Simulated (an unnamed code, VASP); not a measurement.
**Al2O3 (amorphous Al2O3): VASP beside the unnamed code**

One calculation is typed for both programs; each brings its own data sets. How far apart do they land? The cell is taken from a series of runs on this material, whose earlier steps may have relaxed, scaled, displaced or heated it; both programs get it as it stands.

Main program and level: unnamed code; plane waves, with VASP 6.6.1 beside it; PBE.

## Step 1: Set-up

The cell holds 175 atoms: 70 Al and 105 O. Cell: a = 12.179 Å, b = 12.179 Å, c = 12.179 Å, α = 90.0°, β = 90.0°, γ = 90.0°. As first built, before any earlier steps moved the atoms or strained the cell (in the runner's words): 175 atoms (70 Al, 105 O) placed at random at 3 g/cm^3, melted at 5000 K for 10 ps at fixed volume with the Morse and Coulomb pair potential with partial charges (Pedone, Malavasi, Menziani, Cormack and Segre, J. Phys. Chem. B 110, 11780 (2006)). Quenched from 5000 K to 300 K at 50 K/ps and fixed volume, held 10 ps at zero pressure.

## Step 2: unnamed code: single point, PBE

The unnamed code runs on its default PAW (the set named soft_2) files.

A single point takes one fixed geometry, so differences don't come from the geometry; what else differs is listed under the comparison.

Contents of input.yaml:

```yaml
crystal:
  lattice:
    - [12.179, 0.0, 0.0]
    - [0.0, 12.179, 0.0]
    - [0.0, 0.0, 12.179]
  atoms:
    - { symbol: Al, position: [0.14409, 0.64088, 0.52756] }
    - { symbol: Al, position: [0.33668, 0.00886, 0.86566] }
    - { symbol: Al, position: [0.2856, 0.39198, 0.92215] }
    - { symbol: Al, position: [0.37573, 0.9713, 0.64846] }
    - { symbol: Al, position: [0.98605, 0.3381, 0.98612] }
    - { symbol: Al, position: [0.83927, 0.12987, 0.31898] }
    - { symbol: Al, position: [0.63035, 0.60712, 0.73653] }
    - { symbol: Al, position: [0.07457, 0.19736, 0.34301] }
    - { symbol: Al, position: [0.91469, 0.88639, 0.36753] }
    - { symbol: Al, position: [0.74826, 0.25724, 0.93529] }
    - { symbol: Al, position: [0.92124, 0.26186, 0.75608] }
    - { symbol: Al, position: [0.09513, 0.87894, 0.52946] }
    - { symbol: Al, position: [0.1027, 0.25599, 0.59354] }
    - { symbol: Al, position: [0.0751, 0.7668, 0.94364] }
    - { symbol: Al, position: [0.27817, 0.2117, 0.25706] }
    - { symbol: Al, position: [0.92416, 0.10046, 0.53215] }
    - { symbol: Al, position: [0.4851, 0.40546, 0.78567] }
    - { symbol: Al, position: [0.02849, 0.58816, 0.11627] }
    - { symbol: Al, position: [0.94845, 0.16799, 0.11343] }
    - { symbol: Al, position: [0.83696, 0.70743, 0.0085] }
    - { symbol: Al, position: [0.33926, 0.19726, 0.6537] }
    - { symbol: Al, position: [0.80431, 0.37902, 0.31646] }
    - { symbol: Al, position: [0.25051, 0.99607, 0.35314] }
    - { symbol: Al, position: [0.41968, 0.68302, 0.22204] }
    - { symbol: Al, position: [0.59723, 0.50295, 0.19856] }
    - { symbol: Al, position: [0.67786, 0.47015, 0.96447] }
    - { symbol: Al, position: [0.02587, 0.04461, 0.73508] }
    - { symbol: Al, position: [0.99434, 0.67492, 0.75262] }
    - { symbol: Al, position: [0.50461, 0.57474, 0.4255] }
    - { symbol: Al, position: [0.78243, 0.77824, 0.67247] }
[... 139 atom lines left out ...]
    - { symbol: O, position: [0.01731, 0.62534, 0.60924] }
    - { symbol: O, position: [0.58299, 0.52574, 0.84873] }
    - { symbol: O, position: [0.46006, 0.43564, 0.44288] }
    - { symbol: O, position: [0.7883, 0.40433, 0.87182] }
    - { symbol: O, position: [0.40083, 0.01811, 0.3409] }
    - { symbol: O, position: [0.70779, 0.38383, 0.4326] }
kpoints:
  mp_grid: { grid: [1, 1, 1] }
hamiltonian:
  xc: pbe
scf:
  occupations: { method: fixed }
output:
  forces: true
  stress: true
  populations: true
  dos:
    method: { smearing: { sigma: 0.15 } }
    de: 0.1
    projected: { site_lists: { Al: [Al], O: [O] } }
  eigenvalues: true
  write_density: true
  write_potential: true
  volumetric_format: npy
  elf: true
```

On the command line:

```console
$ dft run input.yaml --threads 4 --pin off --max-ram 8192MiB --backend cpu --events-out ev --progress --plain --runs-dir out
```

Numbers of over 12 decimals in the logs are rounded to 6 here.

The program printed:

```text
Engine: dft, aarch64-unknown-linux-gnu
Pseudopotentials: kind: paw
Pseudopotential: Al, paw, valence charge 3, recommended cutoff 420 eV (normal), Al.paw
Pseudopotential: O, paw, valence charge 6, recommended cutoff 420 eV (normal), O.paw
Functional definition: PBE
  parameter kappa = 0.804
  parameter beta = 0.066725
  exchange = pbe_x(kappa = kappa, mu = beta*pi^2/3)
  correlation = pbe_c(beta = beta)
Crystal: 175 atoms, lattice volume = 1806.487 Å³
Basis set: ecut = 420 eV, 35513 PW (Γ), exchange–correlation on 180×180×180 points (8 copies of the dense FFT grid, shifted against one another)
Bands: 595, of which v1, the nominal top of the filled ones, is band 420 counted from 1 (419 counted from 0)
Symmetry: 1 space group operations
Space group: P1 (ITA 1), of the structure as read, at distance tolerance 1.2e-4 Å
k-points: 1
Non-local potential: Al, projectors of the file, l = 0: 2, l = 1: 2, l = 2: 1
Non-local potential: O, projectors of the file, l = 0: 2, l = 1: 2, l = 2: 1
PAW form: soft (Blöchl's): semilocal exchange-correlation on the pseudo side does not see the compensation charge
PAW one-centre angular grid: Al, 110 points (default); XC on 64 Gauss nodes
PAW one-centre angular grid: O, 110 points (default); XC on 64 Gauss nodes
Initial density: superposition of atomic densities (neutral atoms: chi_scale 0, normalization atom), corrected by the library's trained network
Initial wavefunctions: pseudopotential atomic-orbital guess
Functional: x = pbe(κ = 0.804, μ = 0.219515), c = pbe(β = 0.066725)
SCF iter   1: F=—  HF=-97442.065470 eV  |F-HF|=—  |Δ(HF+E_count)|=         —  Δρ=2.57e-3  dr2=1.39e-1  ethr=1.77e-3  ⟨swp⟩=5.0  Hψ=2141  notcnv=0  defer=171
preconditioner: auto → Resta (q_TF=auto, 2.401 Å⁻¹)  ε∞=3.5  [insulator: Δε(μ)=3.737 eV  Ē_g=16.078 eV  n_scr=436 (ndim 8)  ℏωp=25.3 eV  f_vac=0.029  ε∞_Penn≈3.5]
SCF iter   2: F=—  HF=-97442.054773 eV  |F-HF|=—  |Δ(HF+E_count)|=   1.07e-2  Δρ=1.36e-3  dr2=3.15e-2  ethr=1.65e-5  ⟨swp⟩=2.0  Hψ=1107  notcnv=0  defer=173
SCF iter   3: F=—  HF=-97442.060383 eV  |F-HF|=—  |Δ(HF+E_count)|=   5.61e-3  Δρ=5.50e-4  dr2=7.99e-3  ethr=3.76e-6  ⟨swp⟩=2.0  Hψ=718  notcnv=0  defer=173
SCF iter   4: F=—  HF=-97442.060954 eV  |F-HF|=—  |Δ(HF+E_count)|=   5.71e-4  Δρ=1.50e-4  dr2=4.01e-4  ethr=9.51e-7  ⟨swp⟩=2.0  Hψ=744  notcnv=0  defer=173
SCF iter   5: F=—  HF=-97442.061149 eV  |F-HF|=—  |Δ(HF+E_count)|=   1.95e-4  Δρ=1.02e-4  dr2=1.44e-4  ethr=4.78e-8  ⟨swp⟩=2.0  Hψ=789  notcnv=0  defer=169
SCF iter   6: F=—  HF=-97442.061134 eV  |F-HF|=—  |Δ(HF+E_count)|=   1.48e-5  Δρ=2.18e-5  dr2=8.94e-6  ethr=1.71e-8  ⟨swp⟩=2.0  Hψ=789  notcnv=0  defer=168
SCF iter   7: F=—  HF=-97442.065341 eV  |F-HF|=—  |Δ(HF+E_count)|=   4.21e-3  Δρ=9.56e-6  dr2=1.47e-6  ethr=1.06e-9  ⟨swp⟩=2.0  Hψ=1015  notcnv=0  defer=168
SCF iter   8: F=—  HF=-97442.065342 eV  |F-HF|=—  |Δ(HF+E_count)|=   1.15e-6  Δρ=6.76e-6  dr2=6.47e-7  ethr=1.75e-10  ⟨swp⟩=2.0  Hψ=844  notcnv=0  defer=168
SCF iter   9: F=-97442.065342 eV  HF=-97442.065342 eV  |F-HF|=1.09e-8  |Δ(HF+E_count)|=   4.60e-9  Δρ=1.41e-6  dr2=3.10e-8  ethr=1.19e-11  ⟨swp⟩=22.0  Hψ=5660  notcnv=0
SCF 1 converged in 9 iterations: F = -97442.065342 eV  dr2 = 3.10e-8
  greatest PAW one-centre occupation: 0.865 electrons in one spin orbital (limit 2), on the O atom at site 159 (counted from 0), in its partial waves of l = 0
SCF converged after 9 iterations
Free energy (F): -97442.065342 eV
Harris-Foulkes:  -97442.065342 eV  (|F-HF|=1.09e-8)
Internal energy: -97442.065342 eV  (E = F + TS)
E sigma→0 (E₀):  -97442.065342 eV
Fermi energy:    6.009975 eV
--- Per-component energies (eV) ---
  E_band       = -795.310981
  E_kinetic    = 20624.773164
  E_local      = -43466.115278  (includes V_loc(G=0)·N_el)
  E_nonlocal   = 5726.792222
  E_hartree    = 16278.013834
  E_xc         = -10693.445780
  E_vxc        = -12130.842303  (∫ρ·V_xc dr)
  E_paw        = -49403.599139  (= ΣΔE_a)
  E_vpaw       = -4106.203820  (= ΣTr[D̂ρ^β])
  E_aug_tail   = 0.265629  (compensation charges beyond the density's cutoff)
  E_ewald      = -36508.749994
  E_smearing   = -0.000000  (= −TS)
  E_closure    = -0.000000  (closes the sum)
  Σ components = -97442.065342   (vs F -97442.065342, Δ=0.00e0)
--- Forces (eV/Å), atoms counted from 1 ---
  atom   1  Al    -0.00400805    -0.00489076    -0.00176165
  atom   2  Al     0.00208502     0.00297392    -0.00476472
  atom   3  Al     0.01206339     0.01712625    -0.00443105
  atom   4  Al     0.00322046    -0.01538666    -0.00422850
  atom   5  Al    -0.00675541    -0.00785164     0.00343166
  atom   6  Al     0.01052073     0.01992014    -0.00084398
  atom   7  Al    -0.01251407    -0.00823498    -0.00075861
  atom   8  Al     0.00903563     0.01626828     0.02805085
  atom   9  Al     0.00182219    -0.00162487     0.00172179
  atom  10  Al    -0.00502968     0.03261626     0.03023062
[...]
--- Löwdin populations: 175 sites ---
  site symbol       q [e]
     0     Al      1.6632
     1     Al      1.6474
     2     Al      1.6071
     3     Al      1.6753
     4     Al      1.6441
     5     Al      1.6989
     6     Al      1.6454
     7     Al      1.6024
     8     Al      1.6237
     9     Al      1.6835
    10     Al      1.6142
    11     Al      1.6308
    12     Al      1.6428
    13     Al      1.6777
    14     Al      1.6509
    15     Al      1.6822
    16     Al      1.6586
    17     Al      1.6436
    18     Al      1.6367
    19     Al      1.6761
    20     Al      1.6584
    21     Al      1.6385
    22     Al      1.6234
    23     Al      1.6018
[...]
167      O      6.8319
   168      O      6.8419
   169      O      6.8032
   170      O      6.8112
   171      O      6.8377
   172      O      6.7958
   173      O      6.8211
   174      O      6.8337
  spilling = 0.008400 (of n_electrons = 840.000000)
```

Wall time 55 s (4 threads of Arm Neoverse V2, shared host); peak memory 2.9 GiB.

Reading the cycles: dr2 is the Hartree energy of the density residual (eV), the measure of convergence; HF is the Harris–Foulkes estimate of the energy, which meets the free energy F at convergence.

## Step 3: VASP: single point, PBE

The same cell, functional and mesh now go to VASP, with its own data sets.

Lines of VASP's logs that name or quote its potential files are left out.

Contents of INCAR:

```
SYSTEM = Al2O3
PREC = Accurate
ENCUT = 600
EDIFF = 1E-06
NELM = 120
ISMEAR = 0
SIGMA = 0.01
LREAL = Auto
ALGO = Normal
GGA = PE
NBANDS = 542
LORBIT = 11
LWAVE = .FALSE.
LCHARG = .FALSE.
ISIF = 2
LASPH = .TRUE.
GGA_COMPAT = .FALSE.
EFERMI = MIDGAP
```

Contents of POSCAR:

```
Al2O3
1.0
   12.1790000000      0.0000000000      0.0000000000
    0.0000000000     12.1790000000      0.0000000000
    0.0000000000      0.0000000000     12.1790000000
Al O
70 105
Direct
    0.1440900000      0.6408800000      0.5275600000
    0.3366800000      0.0088600000      0.8656600000
    0.2856000000      0.3919800000      0.9221500000
    0.3757300000      0.9713000000      0.6484600000
    0.9860500000      0.3381000000      0.9861200000
    0.8392700000      0.1298700000      0.3189800000
    0.6303500000      0.6071200000      0.7365300000
    0.0745700000      0.1973600000      0.3430100000
    0.9146900000      0.8863900000      0.3675300000
    0.7482600000      0.2572400000      0.9352900000
    0.9212400000      0.2618600000      0.7560800000
    0.0951300000      0.8789400000      0.5294600000
    0.1027000000      0.2559900000      0.5935400000
    0.0751000000      0.7668000000      0.9436400000
    0.2781700000      0.2117000000      0.2570600000
    0.9241600000      0.1004600000      0.5321500000
    0.4851000000      0.4054600000      0.7856700000
    0.0284900000      0.5881600000      0.1162700000
    0.9484500000      0.1679900000      0.1134300000
    0.8369600000      0.7074300000      0.0085000000
    0.3392600000      0.1972600000      0.6537000000
    0.8043100000      0.3790200000      0.3164600000
    0.2505100000      0.9960700000      0.3531400000
    0.4196800000      0.6830200000      0.2220400000
    0.5972300000      0.5029500000      0.1985600000
    0.6778600000      0.4701500000      0.9644700000
    0.0258700000      0.0446100000      0.7350800000
    0.9943400000      0.6749200000      0.7526200000
    0.5046100000      0.5747400000      0.4255000000
    0.7824300000      0.7782400000      0.6724700000
[... 139 atom lines left out ...]
    0.0173100000      0.6253400000      0.6092400000
    0.5829900000      0.5257400000      0.8487300000
    0.4600600000      0.4356400000      0.4428800000
    0.7883000000      0.4043300000      0.8718200000
    0.4008300000      0.0181100000      0.3409000000
    0.7077900000      0.3838300000      0.4326000000
```

Contents of KPOINTS:

```
Automatic mesh
0
Gamma
1 1 1
0 0 0
```

The projector-augmented-wave data sets are Al and O (PBE family, release 64).

On the command line:

```console
$ export OMP_NUM_THREADS=3
$ mpirun -np 1 vasp_gam
```

The program printed:

```text
[banner, memory and clock lines left out]
running    1 mpi-ranks, on    1 nodes
[...]
Offloading initialized ...    1 GPUs detected
[...]
LDA part: xc-table for (Slater+PW92), standard interpolation
 POSCAR, INCAR and KPOINTS ok, starting setup
[...]
entering main loop
       N       E                     dE             d eps       ncg     rms          rms(c)
DAV:   1     0.783982733656E+04    0.78398E+04   -0.53844E+05  1092   0.173E+03
DAV:   2    -0.774638604904E+03   -0.86145E+04   -0.83074E+04  1354   0.388E+02
DAV:   3    -0.145290247521E+04   -0.67826E+03   -0.67336E+03  1264   0.113E+02
DAV:   4    -0.146537981791E+04   -0.12477E+02   -0.12429E+02  1272   0.167E+01
[...]
DAV:  17    -0.128322576377E+04    0.24944E-05   -0.56375E-05  1280   0.162E-02    0.198E-02
DAV:  18    -0.128322576158E+04    0.21934E-05   -0.56944E-05  1248   0.131E-02    0.760E-03
DAV:  19    -0.128322576119E+04    0.38484E-06   -0.48128E-06  1120   0.490E-03
   1 F= -.12832258E+04 E0= -.12832258E+04  d E =0.000000E+00
```

From OUTCAR (step 3):

```text
  FREE ENERGIE OF THE ION-ELECTRON SYSTEM (eV)
  ---------------------------------------------------
  free  energy   TOTEN  =     -1283.2257611916 eV

  energy  without entropy=    -1283.2257611916  energy(sigma->0) =    -1283.22576119
```

The run ends at a pressure of 7.93 GPa, with forces up to 0.066 eV/Å.

## Step 4: Side by side

Known differences besides the potentials themselves: fixed occupations in the unnamed code, narrow Gaussian smearing in VASP; the cutoff is 420 eV in the unnamed code and 600 eV in VASP (PREC = Accurate, projectors in real space). Total energies have different zeros and are not compared.

The two programs side by side:

```csv
quantity,unnamed code,VASP,difference
pressure (GPa),8.24,7.93,+0.31
gap on the k mesh (eV),3.692,3.681,+0.012
```

The largest component of a force difference here is 38 meV/Å. A gap on the mesh is an upper bound, since the band edges may lie between its points.

## Step 5: Summary of results

| Quantity | Value |
| --- | --- |
| difference in gap on the k mesh (single point, PBE) | 0.012 eV |
| r.m.s. force difference (single point, PBE) | 9.4 meV/Å |

In words: The r.m.s. force difference is 9.4 meV/Å (single point, PBE), within the 12 meV/Å picked in this series as the mark of a large difference. How closely two codes agree says nothing of how well the functional describes the real material.

[Lines on the potential files, build, host, timing and source positions are cut from VASP's logs without a mark.]

[Logs are printed without paths, hosts, clocks, repeated set-up lines and the standing remarks that a program may print on its own settings, such as how far it seeks lower states.]

[Hosts, paths, dates, database ids (printed as entryN), source tags and the programs' standing remarks are cut or masked in the printed files.]

[VASP runs that did not converge can be left out without a line of their own.]
